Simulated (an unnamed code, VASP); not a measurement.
# Cross-check of ZnO (zincite) between VASP and the unnamed code, part 2 of 2

One calculation is typed for both programs; each brings its own data sets. How far apart do they land? The structure shown is the end of the unnamed-code relaxation below.

VASP 6.6.1 and the unnamed code.

So far. Step 3 (VASP: single point, PBE, pair 1): The run ends at a pressure of 8.21 GPa, with forces up to 7.1e-4 eV/Å.

**4. Comparison**

Known differences besides the potentials themselves: fixed occupations in the unnamed code, narrow Gaussian smearing in VASP; the cutoff is 420 eV in the unnamed code and 600 eV in VASP; the unnamed code's pressure holds a Pulay correction, VASP's none. Total energies have different zeros and are not compared.

Compared:

```
              quantity  unnamed  VASP  difference
        pressure (GPa)    7.25   8.21       -0.95
gap on the k mesh (eV)   0.817  0.803      +0.014
```

A gap on the mesh is an upper bound, since the band edges may lie between its points.

**5. The unnamed code: relaxation, PBE**

This run makes the geometry at which the two programs are then compared. The cell compared in this pair holds 48.31 Å³, against 46.88 Å³ for the pair before.

The structure compared here is the end of the unnamed-code relaxation.

Input file input.yaml:

```yaml
crystal:
  lattice:
    - [3.2654738193, 0.0, 0.0]
    - [-1.6327369097, 2.8279832829, 0.0]
    - [0.0, 0.0, 5.2316084761]
  atoms:
    - { symbol: Zn, position: [0.3333333333, 0.6666666667, 0.4989844649] }
    - { symbol: Zn, position: [0.6666666667, 0.3333333333, -0.0010155351] }
    - { symbol: O, position: [0.6666666667, 0.3333333333, 0.3800255351] }
    - { symbol: O, position: [0.3333333333, 0.6666666667, 0.8800255351] }
kpoints:
  mp_grid: { grid: [9, 9, 6] }
hamiltonian:
  xc: pbe
scf:
  occupations: { method: fixed }
output:
  forces: true
  stress: true
  eigenvalues: true
relax:
  adjacent_minimum: "off"
  f_tol: 0.001
  max_steps: 60
  cell: { stress_tol: 0.01, fix: [volume] }
```

Command:

```
dft run input.yaml --threads 4 --pin off --max-ram 16384MiB --backend cpu --events-out ev --progress --plain --runs-dir out
```

Numbers of over 12 decimals in the logs are rounded to 6 here.

The log of the run:

```text
[...]
Crystal: 4 atoms, lattice volume = 48.312 Å³
Basis set: ecut = 420 eV, 965 PW (Γ), exchange–correlation on 48×48×72 points (8 copies of the dense FFT grid, shifted against one another)
Bands: 22, of which v1, the nominal top of the filled ones, is band 18 counted from 1 (17 counted from 0)
Symmetry: 12 space group operations
[...]
k-points: 48 of 486 (time reversal used)
[...]
cell:  # Å, volume = 48.3124 Å³
    - [3.257550, 2.8797490284031255e-11, 1.4697881887441595e-19]
    - [-1.628775, 2.821121, 0]
    - [2.3547444480700727e-19, 0, 5.257091]
  atoms:
    - { symbol: Zn, position: [0.333333, 0.666667, 0.499953] }
    - { symbol: Zn, position: [0.666667, 0.333333, -4.7399996223044696e-5] }
    - { symbol: O, position: [0.666667, 0.333333, 0.379057] }
    - { symbol: O, position: [0.333333, 0.666667, 0.879057] }
[key lines of the parts left out:]
SCF converged after 7 iterations
Free energy (F): -7773.684556 eV
Fermi energy:    7.005628 eV
P = ⅓ Tr σ = 2.7452 GPa (27.452 kbar)
```

The job ended after 5.5 s (4 threads of Intel Xeon 6975P-C (Granite Rapids), shared host; peak memory 0.46 GiB).

**6. VASP: single point, PBE, pair 2**

The same cell, functional and mesh now go to VASP, with its own data sets.

Input file INCAR:

```
SYSTEM = ZnO
PREC = Accurate
ENCUT = 600
EDIFF = 1E-06
NELM = 120
ISMEAR = 0
SIGMA = 0.01
LREAL = .FALSE.
ALGO = Normal
GGA = PE
NBANDS = 24
LORBIT = 11
LWAVE = .FALSE.
LCHARG = .FALSE.
ISIF = 2
LASPH = .TRUE.
GGA_COMPAT = .FALSE.
EFERMI = MIDGAP
```

Input file POSCAR:

```
ZnO
1.0
    3.2575499046      0.0000000000      0.0000000000
   -1.6287749523      2.8211209715      0.0000000000
    0.0000000000      0.0000000000      5.2570909641
Zn O
2 2
Direct
    0.3333333333      0.6666666667      0.4999526000
    0.6666666667      0.3333333333      0.9999526000
    0.6666666667      0.3333333333      0.3790574000
    0.3333333333      0.6666666667      0.8790574000
```

Input file KPOINTS:

```
Automatic mesh
0
Gamma
9 9 6
0 0 0
```

PAW data sets: Zn and O (PBE family, release 64).

Command:

```
mpirun -np 1 vasp_std
```

The log of the run:

```text
[... set-up lines as in an earlier step ...]
 entering main loop
       N       E                     dE             d eps       ncg     rms          rms(c)
DAV:   1     0.296137475162E+03    0.29614E+03   -0.20344E+04  2336   0.240E+03
DAV:   2     0.897976477338E+01   -0.28716E+03   -0.27188E+03  2480   0.447E+02
DAV:   3    -0.205917638689E+02   -0.29572E+02   -0.29310E+02  2672   0.146E+02
DAV:   4    -0.210863956869E+02   -0.49463E+00   -0.49436E+00  2584   0.200E+01
[...]
DAV:  13    -0.178495887894E+02    0.13979E-05   -0.14246E-05  2920   0.675E-02    0.120E-02
DAV:  14    -0.178495870109E+02    0.17785E-05   -0.79252E-06  2752   0.306E-02    0.395E-03
DAV:  15    -0.178495865365E+02    0.47431E-06   -0.94730E-07  1440   0.111E-02
   1 F= -.17849587E+02 E0= -.17849587E+02  d E =0.000000E+00
```

Parts of OUTCAR (step 6):

```text
  Total        1.0699302      1.0699302      1.0641944      0.0000000     -0.0000000      0.0000000
  in kB       35.4819710     35.4819710     35.2917567      0.0000000     -0.0000000      0.0000000
  external PRESSURE =      35.4185662 kB  Pullay stress =       0.0000000 kB

 POSITION                                       TOTAL-FORCE (eV/Angst)
 -----------------------------------------------------------------------------------
     -0.00000      1.88075      2.62830         0.000000      0.000000      0.001146
      1.62877      0.94037      5.25684        -0.000000     -0.000000      0.001146
      1.62877      0.94037      1.99274         0.000000     -0.000000     -0.001146
     -0.00000      1.88075      4.62128        -0.000000      0.000000     -0.001146
 -----------------------------------------------------------------------------------
    total drift:                                0.000000      0.000000     -0.000096

  FREE ENERGIE OF THE ION-ELECTRON SYSTEM (eV)
  ---------------------------------------------------
  free  energy   TOTEN  =       -17.8495865365 eV

  energy  without entropy=      -17.8495865365  energy(sigma->0) =      -17.84958654

[... 1 part as in an earlier step ...]

[... 2 further parts left out ...]
[key lines of the parts left out:]
E-fermi :   1.4516
```

The run ends at a pressure of 3.54 GPa, with forces up to 0.0011 eV/Å.

**7. Side by side**

Both answers:

```
              quantity  unnamed  VASP  difference
        pressure (GPa)    2.75   3.54       -0.80
gap on the k mesh (eV)   0.774  0.759      +0.015
```

A gap on the mesh is an upper bound, since the band edges may lie between its points.

**8. Summary of results**

```json
{
  "difference in gap on the k mesh (single point, PBE, pair 1)": "0.014 eV",
  "difference in pressure (single point, PBE, pair 1)": "-0.95 GPa",
  "difference in gap on the k mesh (single point, PBE, pair 2)": "0.015 eV",
  "difference in pressure (single point, PBE, pair 2)": "-0.80 GPa"
}
```

What this shows: The difference in pressure is -0.95 GPa (single point, PBE, pair 1), at about the 1 GPa picked in this series as the mark of a large difference. How closely two codes agree says nothing of how well the functional describes the real material.

[Lines on the potential files, build, host, timing and source positions are cut from VASP's logs without a mark.]

[Logs are printed without paths, hosts, clocks, repeated set-up lines and the standing remarks that a program may print on its own settings, such as how far it seeks lower states.]

[Hosts, paths, dates, database ids (printed as entryN), source tags and the programs' standing remarks are cut or masked in the printed files.]

[VASP runs that did not converge can be left out without a line of their own.]
